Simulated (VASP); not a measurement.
# Li2S: Li into a neighbouring Li vacancy, part 4 of 5

Aim: the barrier for one hop in Li2S: Li into a neighbouring Li vacancy. The start is a cell from a database of measured crystal structures.

VASP 6.6.1; PBEsol; plane waves and PAW (S, Li).

So far. Step 3 (Relax the start): The run ended after 9 ionic steps, 0.407 eV below its first step, once the forces on the free atoms met EDIFFG = -0.05. Step 4 (Relax the end): The run ended after 9 ionic steps, 0.434 eV below its first step, once the forces on the free atoms met EDIFFG = -0.05.

The database entry behind the starting cell measured cold, so it need not match the best structure at ambient conditions.

### 5. Nudged elastic band

Images on a straight line between the ends relax across the path, while springs keep them spaced along it.

This cell carries charge -1, set by NELECT and balanced by a uniform background.

File INCAR:

```
SYSTEM = Li23S12
PREC = Normal
ENCUT = 280
EDIFF = 1E-05
NELM = 120
ISMEAR = 0
SIGMA = 0.05
LREAL = Auto
ALGO = Fast
GGA = PS
NELECT = 96
NBANDS = 72
LWAVE = .FALSE.
LCHARG = .FALSE.
NCORE = 2
IMAGES = 3
SPRING = -5
IBRION = 1
POTIM = 0.3
NSW = 50
EDIFFG = -0.05
ISYM = 0
ISIF = 0
```

File POSCAR:

```
Li23S12
1.0
    0.0000000000      5.6721369164      5.6721369164
    5.6721369164      0.0000000000      5.6721369164
    8.5082053746      8.5082053746      0.0000000000
S Li
12 23
Direct
    0.9993257098      0.9990810840      0.0014768072
    0.0008102448      0.0004856275      0.3320710955
    0.0000413521      0.9997430746      0.6668241952
    0.9990357384      0.4988244314      0.0015905940
    0.9874088954      0.5027515908      0.3377392826
    0.0022943954      0.5001080494      0.6642006732
    0.4989830901      0.9987784717      0.0014502619
    0.5030220295      0.9874767317      0.3375199026
    0.5000624379      0.0029909455      0.6638960417
    0.5060521010      0.5058626298      0.9882190217
    0.5030077061      0.5032984570      0.3370956786
    0.4975525835      0.4980820166      0.6693291893
    0.3772885386      0.3779876122      0.5804195598
    0.3756905644      0.3749889667      0.9173945977
    0.3780322555      0.8708379992      0.2539349617
    0.3774023808      0.8737455778      0.5809931612
    0.3762346631      0.8738467607      0.9156575366
    0.8706749405      0.3778982001      0.2538867618
    0.8734148525      0.3767170393      0.5811724425
    0.8738764395      0.3761968459      0.9156535098
    0.8706236406      0.8708167999      0.2539125159
    0.8779921470      0.8783081680      0.5773518363
    0.8720096028      0.8719532888      0.9223667867
    0.1236823963      0.1234767000      0.0853941006
    0.1397605790      0.1401937704      0.4053742576
    0.1245969371      0.1248986826      0.7501259085
    0.1387708860      0.6088965693      0.0946845729
    0.1409085028      0.6110597071      0.4049530885
    0.1234190535      0.6240220722      0.7513590466
    0.6095507873      0.1389296575      0.0944850009
    0.6113091111      0.1405013144      0.4049788287
    0.6240866428      0.1240285231      0.7511826233
    0.6081752669      0.6083179519      0.0950273009
    0.6238884919      0.6241108231      0.4178232087
    0.6263091968      0.6266290931      0.7466970949
```

File KPOINTS:

```
Automatic mesh
0
Gamma
2 2 1
0 0 0
```

File 00/POSCAR:

```
Li23S12
1.0
    0.0000000000      5.6721369164      5.6721369164
    5.6721369164      0.0000000000      5.6721369164
    8.5082053746      8.5082053746      0.0000000000
S Li
12 23
Direct
    0.9993257098      0.9990810840      0.0014768072
    0.0008102448      0.0004856275      0.3320710955
    0.0000413521      0.9997430746      0.6668241952
    0.9990357384      0.4988244314      0.0015905940
    0.9874088954      0.5027515908      0.3377392826
    0.0022943954      0.5001080494      0.6642006732
    0.4989830901      0.9987784717      0.0014502619
    0.5030220295      0.9874767317      0.3375199026
    0.5000624379      0.0029909455      0.6638960417
    0.5060521010      0.5058626298      0.9882190217
    0.5030077061      0.5032984570      0.3370956786
    0.4975525835      0.4980820166      0.6693291893
    0.3772885386      0.3779876122      0.5804195598
    0.3756905644      0.3749889667      0.9173945977
    0.3780322555      0.8708379992      0.2539349617
    0.3774023808      0.8737455778      0.5809931612
    0.3762346631      0.8738467607      0.9156575366
    0.8706749405      0.3778982001      0.2538867618
    0.8734148525      0.3767170393      0.5811724425
    0.8738764395      0.3761968459      0.9156535098
    0.8706236406      0.8708167999      0.2539125159
    0.8779921470      0.8783081680      0.5773518363
    0.8720096028      0.8719532888      0.9223667867
    0.1236823963      0.1234767000      0.0853941006
    0.1397605790      0.1401937704      0.4053742576
    0.1245969371      0.1248986826      0.7501259085
    0.1387708860      0.6088965693      0.0946845729
    0.1409085028      0.6110597071      0.4049530885
    0.1234190535      0.6240220722      0.7513590466
    0.6095507873      0.1389296575      0.0944850009
    0.6113091111      0.1405013144      0.4049788287
    0.6240866428      0.1240285231      0.7511826233
    0.6081752669      0.6083179519      0.0950273009
    0.6238884919      0.6241108231      0.4178232087
    0.6263091968      0.6266290931      0.7466970949
```

File 01/POSCAR:

```
Li23S12
1.0
    0.0000000000      5.6721369164      5.6721369164
    5.6721369164      0.0000000000      5.6721369164
    8.5082053746      8.5082053746      0.0000000000
S Li
12 23
Direct
    0.9997899394      0.9998006413      0.0005868636
   -0.0004870212     -0.0008097016      0.3317036688
   -0.0018347146      0.9983832290      0.6698282798
    0.9989636980      0.4983516656      0.0020165473
    0.9896760783      0.5048470262      0.3357427814
    0.0015083443      0.5003456029      0.6646429328
    0.4982867070      0.9990538165      0.0018904640
    0.5052638112      0.9896602439      0.3354992100
    0.4999854860      0.0025227250      0.6643465056
    0.5042309463      0.5043950085      0.9912772696
    0.5019176051      0.5021667943      0.3366036101
    0.4979061834      0.4988160440      0.6684004739
    0.3767535078      0.3776248410      0.5807597926
    0.3752205384      0.3752016804      0.9172906613
    0.3731747855      0.8750330753      0.2560763656
    0.3728813504      0.8781055256      0.5787834336
    0.3759694578      0.8743925123      0.9157268337
    0.8750790037      0.3728409964      0.2560055035
    0.8772257724      0.3727935348      0.5791992598
    0.8738344463      0.3762538372      0.9158664172
    0.8718570028      0.8716594096      0.2527516734
    0.8810446567      0.8815534260      0.5760997410
    0.8720508327      0.8723118706      0.9218850546
    0.1230937824      0.1230096596      0.0858561986
    0.1945837979      0.1949632302      0.3695066668
    0.1242292950      0.1248715787      0.7500479474
    0.1345937834      0.6132003353      0.0925159469
    0.1360283680      0.6152970224      0.4070845296
    0.1231119787      0.6245197374      0.7515094452
    0.6136132554      0.1348149682      0.0923146900
    0.6156195881      0.1357362230      0.4071047418
    0.6242029396      0.1241348144      0.7512396994
    0.6111996717      0.6117090726      0.0938219924
    0.6250393228      0.6251908888      0.4166963730
    0.6263063750      0.6269820435      0.7462484384
```

File 02/POSCAR:

```
Li23S12
1.0
    0.0000000000      5.6721369164      5.6721369164
    5.6721369164      0.0000000000      5.6721369164
    8.5082053746      8.5082053746      0.0000000000
S Li
12 23
Direct
    1.0002541691      1.0005201986     -0.0003030801
   -0.0017842873     -0.0021050307      0.3313362422
   -0.0037107812      0.9970233835      0.6728323644
    0.9988916576      0.4978788998      0.0024425006
    0.9919432612      0.5069424615      0.3337462802
    0.0007222932      0.5005831564      0.6650851925
    0.4975903240      0.9993291612      0.0023306662
    0.5075055930      0.9918437562      0.3334785174
    0.4999085342      0.0020545045      0.6647969696
    0.5024097916      0.5029273872      0.9943355174
    0.5008275042      0.5010351316      0.3361115416
    0.4982597832      0.4995500715      0.6674717586
    0.3762184770      0.3772620698      0.5811000254
    0.3747505124      0.3754143942      0.9171867248
    0.3683173156      0.8792281514      0.2582177695
    0.3683603199      0.8824654734      0.5765737060
    0.3757042524      0.8749382638      0.9157961308
    0.8794830670      0.3677837927      0.2581242452
    0.8810366923      0.3688700302      0.5772260770
    0.8737924532      0.3763108285      0.9160793246
    0.8730903650      0.8725020193      0.2515908308
    0.8840971664      0.8847986841      0.5748476456
    0.8720920626      0.8726704523      0.9214033225
    0.1225051684      0.1225426191      0.0863182966
    0.2494070167      0.2497326900      0.3336390759
    0.1238616530      0.1248444748      0.7499699862
    0.1304166809      0.6175041014      0.0903473208
    0.1311482332      0.6195343376      0.4092159708
    0.1228049040      0.6250174026      0.7516598438
    0.6176757236      0.1307002788      0.0901443790
    0.6199300650      0.1309711316      0.4092306548
    0.6243192364      0.1242411058      0.7512967756
    0.6142240764      0.6151001934      0.0926166838
    0.6261901536      0.6262709546      0.4155695374
    0.6263035533      0.6273349938      0.7457997819
```

File 03/POSCAR:

```
Li23S12
1.0
    0.0000000000      5.6721369164      5.6721369164
    5.6721369164      0.0000000000      5.6721369164
    8.5082053746      8.5082053746      0.0000000000
S Li
12 23
Direct
    1.0007183988      1.0012397560     -0.0011930237
   -0.0030815533     -0.0034003599      0.3309688156
   -0.0055868479      0.9956635380      0.6758364489
    0.9988196172      0.4974061340      0.0028684539
    0.9942104442      0.5090378968      0.3317497791
   -0.0000637580      0.5008207098      0.6655274522
    0.4968939410      0.9996045060      0.0027708684
    0.5097473748      0.9940272684      0.3314578248
    0.4998315823      0.0015862840      0.6652474336
    0.5005886369      0.5014597659      0.9973937652
    0.4997374032      0.4999034689      0.3356194732
    0.4986133830      0.5002840990      0.6665430432
    0.3756834462      0.3768992986      0.5814402582
    0.3742804864      0.3756271080      0.9170827884
    0.3634598456      0.8834232276      0.2603591735
    0.3638392895      0.8868254211      0.5743639783
    0.3754390471      0.8754840154      0.9158654280
    0.8838871302      0.3627265890      0.2602429870
    0.8848476122      0.3649465257      0.5752528942
    0.8737504600      0.3763678198      0.9162922319
    0.8743237273      0.8733446290      0.2504299883
    0.8871496762      0.8880439422      0.5735955503
    0.8721332924      0.8730290340      0.9209215904
    0.1219165545      0.1220755786      0.0867803945
    0.3042302356      0.3045021499      0.2977714850
    0.1234940110      0.1248173710      0.7498920251
    0.1262395783      0.6218078674      0.0881786948
    0.1262680984      0.6237716529      0.4113474119
    0.1224978292      0.6255150677      0.7518102424
    0.6217381918      0.1265855894      0.0879740681
    0.6242405420      0.1262060401      0.4113565678
    0.6244355331      0.1243473972      0.7513538518
    0.6172484812      0.6184913141      0.0914113753
    0.6273409844      0.6273510204      0.4144427017
    0.6263007316      0.6276879442      0.7453511254
```

File 04/POSCAR:

```
Li23S12
1.0
    0.0000000000      5.6721369164      5.6721369164
    5.6721369164      0.0000000000      5.6721369164
    8.5082053746      8.5082053746      0.0000000000
S Li
12 23
Direct
    1.0011826284      1.0019593133     -0.0020829673
   -0.0043788194     -0.0046956890      0.3306013889
   -0.0074629145      0.9943036924      0.6788405335
    0.9987475768      0.4969333682      0.0032944072
    0.9964776271      0.5111333322      0.3297532779
   -0.0008498091      0.5010582633      0.6659697118
    0.4961975579      0.9998798508      0.0032110705
    0.5119891565      0.9962107806      0.3294371322
    0.4997546304      0.0011180635      0.6656978975
    0.4987674822      0.4999921446      1.0004520131
    0.4986473022      0.4987718062      0.3351274047
    0.4989669829      0.5010181264      0.6656143278
    0.3751484154      0.3765365274      0.5817804910
    0.3738104604      0.3758398217      0.9169788520
    0.3586023756      0.8876183037      0.2625005774
    0.3593182591      0.8911853689      0.5721542507
    0.3751738418      0.8760297670      0.9159347251
    0.8882911934      0.3576693853      0.2623617287
    0.8886585321      0.3610230212      0.5732797115
    0.8737084668      0.3764248111      0.9165051393
    0.8755570895      0.8741872387      0.2492691458
    0.8902021859      0.8912892002      0.5723434550
    0.8721745223      0.8733876158      0.9204398583
    0.1213279406      0.1216085382      0.0872424925
    0.3590534544      0.3592716097      0.2619038942
    0.1231263689      0.1247902671      0.7498140639
    0.1220624757      0.6261116334      0.0860100688
    0.1213879636      0.6280089682      0.4134788530
    0.1221907544      0.6260127329      0.7519606410
    0.6258006599      0.1224709001      0.0858037571
    0.6285510190      0.1214409487      0.4134824809
    0.6245518299      0.1244536885      0.7514109279
    0.6202728860      0.6218824348      0.0902060667
    0.6284918153      0.6284310861      0.4133158661
    0.6262979098      0.6280408946      0.7449024689
```

Potentials, in the order of the species: S and Li (PBE family, release 64).

Started as:

```sh
$ mpirun -np 6 vasp_std
```

Log:

```text
[banner, memory and clock lines left out]
running    6 mpi-ranks, on    1 nodes
 each image running on    2 cores
 distrk:  each k-point on    2 cores,    1 groups
 distr:  one band on    2 cores,    1 groups

 POSCAR found type information on POSCAR S Li
 01/POSCAR found :  2 types and      35 ions
 [... a notice as in an earlier step ...]

 LDA part: xc-table for (Slater+PW92), standard interpolation
 POSCAR found type information on POSCAR S Li
 00/POSCAR found :  2 types and      35 ions
 POSCAR found type information on POSCAR S Li
 04/POSCAR found :  2 types and      35 ions
 [... a notice as in an earlier step ...]

 POSCAR, INCAR and KPOINTS ok, starting setup
 FFT: planning ... GRIDC
 FFT: planning ... GRID_SOFT
 FFT: planning ... GRID
 WAVECAR not read
 entering main loop
       N       E                     dE             d eps       ncg     rms          rms(c)
DAV:   1     0.274674148525E+03    0.27467E+03   -0.25088E+04   576   0.658E+02
DAV:   2    -0.109356752608E+03   -0.38403E+03   -0.36730E+03   744   0.145E+02
DAV:   3    -0.144548645926E+03   -0.35192E+02   -0.35025E+02   736   0.487E+01
DAV:   4    -0.145256051928E+03   -0.70741E+00   -0.70651E+00   728   0.821E+00
DAV:   5    -0.145272490739E+03   -0.16439E-01   -0.16435E-01   728   0.123E+00BRMIX: very serious problems
 the old and the new charge density differ
 old charge density:    95.00000 new   96.00000
    0.126E+01
BRMIX: very serious problems
 the old and the new charge density differ
 old charge density:    95.00000 new   96.00000
BRMIX: very serious problems
 the old and the new charge density differ
 old charge density:    95.00000 new   96.00000
RMM:   6    -0.141377726868E+03    0.38948E+01   -0.75325E+00   576   0.529E+00    0.887E+00
RMM:   7    -0.141153205969E+03    0.22452E+00   -0.44698E+00   576   0.417E+00    0.541E+00
RMM:   8    -0.141186749445E+03   -0.33543E-01   -0.87045E-01   576   0.206E+00    0.241E+00
RMM:   9    -0.141133530080E+03    0.53219E-01   -0.14219E-01   576   0.870E-01    0.464E-01
RMM:  10    -0.141157394834E+03   -0.23865E-01   -0.15312E-01   576   0.810E-01    0.168E+00
RMM:  11    -0.141138836799E+03    0.18558E-01   -0.34991E-02   576   0.422E-01    0.454E-01
RMM:  12    -0.141138392998E+03    0.44380E-03   -0.88207E-03   576   0.228E-01    0.175E-01
RMM:  13    -0.141138421504E+03   -0.28506E-04   -0.13812E-03   576   0.100E-01    0.967E-02
RMM:  14    -0.141138451309E+03   -0.29805E-04   -0.37655E-04   571   0.494E-02    0.440E-02
RMM:  15    -0.141138443450E+03    0.78588E-05   -0.24522E-04   575   0.344E-02    0.386E-03
RMM:  16    -0.141138447260E+03   -0.38095E-05   -0.41281E-05   497   0.174E-02
   1 F= -.14113845E+03 E0= -.14113845E+03  d E =-.141138E+03
 BRION: g(F)=  0.200E+00 g(S)=  0.000E+00
 bond charge predicted
       N       E                     dE             d eps       ncg     rms          rms(c)
DAV:   1    -0.141170818925E+03   -0.32375E-01   -0.12135E+00   728   0.250E+00    0.625E-01
RMM:   2    -0.141174795399E+03   -0.39765E-02   -0.52176E-02   576   0.642E-01    0.726E-02
RMM:   3    -0.141175016425E+03   -0.22103E-03   -0.69653E-03   576   0.256E-01    0.161E-01
RMM:   4    -0.141174927524E+03    0.88900E-04   -0.17323E-03   577   0.115E-01    0.624E-02
RMM:   5    -0.141174958637E+03   -0.31112E-04   -0.40309E-04   580   0.549E-02    0.315E-02
RMM:   6    -0.141174967436E+03   -0.87995E-05   -0.97316E-05   541   0.270E-02
   2 F= -.14117497E+03 E0= -.14117497E+03  d E =-.365202E-01
[... from here on, the cycles between the ionic steps are left out ...]
   3 F= -.14121642E+03 E0= -.14121642E+03  d E =-.414499E-01
   4 F= -.14122073E+03 E0= -.14122073E+03  d E =-.431482E-02
   5 F= -.14122809E+03 E0= -.14122809E+03  d E =-.735318E-02
   6 F= -.14123160E+03 E0= -.14123160E+03  d E =-.351893E-02
   7 F= -.14123675E+03 E0= -.14123675E+03  d E =-.514643E-02
   8 F= -.14123918E+03 E0= -.14123918E+03  d E =-.243096E-02
   9 F= -.14124280E+03 E0= -.14124280E+03  d E =-.362228E-02
 BRION: g(F)=  0.173E-02 g(S)=  0.000E+00
 BRIONS problems: POTIM should be increased
 retain N=  1 mean eig=12.77
 eig:  12.771
 bond charge predicted
       N       E                     dE             d eps       ncg     rms          rms(c)
DAV:   1    -0.141244469338E+03   -0.16737E-02   -0.22165E-01   624   0.117E+00    0.276E-01
RMM:   2    -0.141245416913E+03   -0.94757E-03   -0.11089E-02   576   0.331E-01    0.336E-02
RMM:   3    -0.141245582526E+03   -0.16561E-03   -0.18000E-03   578   0.145E-01    0.895E-02
RMM:   4    -0.141245574316E+03    0.82093E-05   -0.27404E-04   576   0.619E-02    0.269E-02
RMM:   5    -0.141245581802E+03   -0.74860E-05   -0.74910E-05   545   0.295E-02
  10 F= -.14124558E+03 E0= -.14124558E+03  d E =-.277790E-02
 BRION: g(F)=  0.131E-02 g(S)=  0.000E+00
 BRIONS problems: POTIM should be increased
 retain N=  1 mean eig=16.38
 eig:  16.381
 reached required accuracy - stopping structural energy minimisation
```

Wall time 60 s (6 MPI ranks of Intel Xeon 6975P-C (Granite Rapids), shared host); peak memory 1.1 GiB; 5.3 min of CPU time.

[end of part 4 of 5]

[Lines on the potential files, build, host, timing and source positions are cut from VASP's logs without a mark.]

[Logs are printed without paths, hosts, clocks, repeated set-up lines and the standing remarks that a program may print on its own settings, such as how far it seeks lower states.]

[Hosts, paths, dates, database ids (printed as entryN), source tags and the programs' standing remarks are cut or masked in the printed files.]

[Runs that stopped without an error message from VASP are left out.]
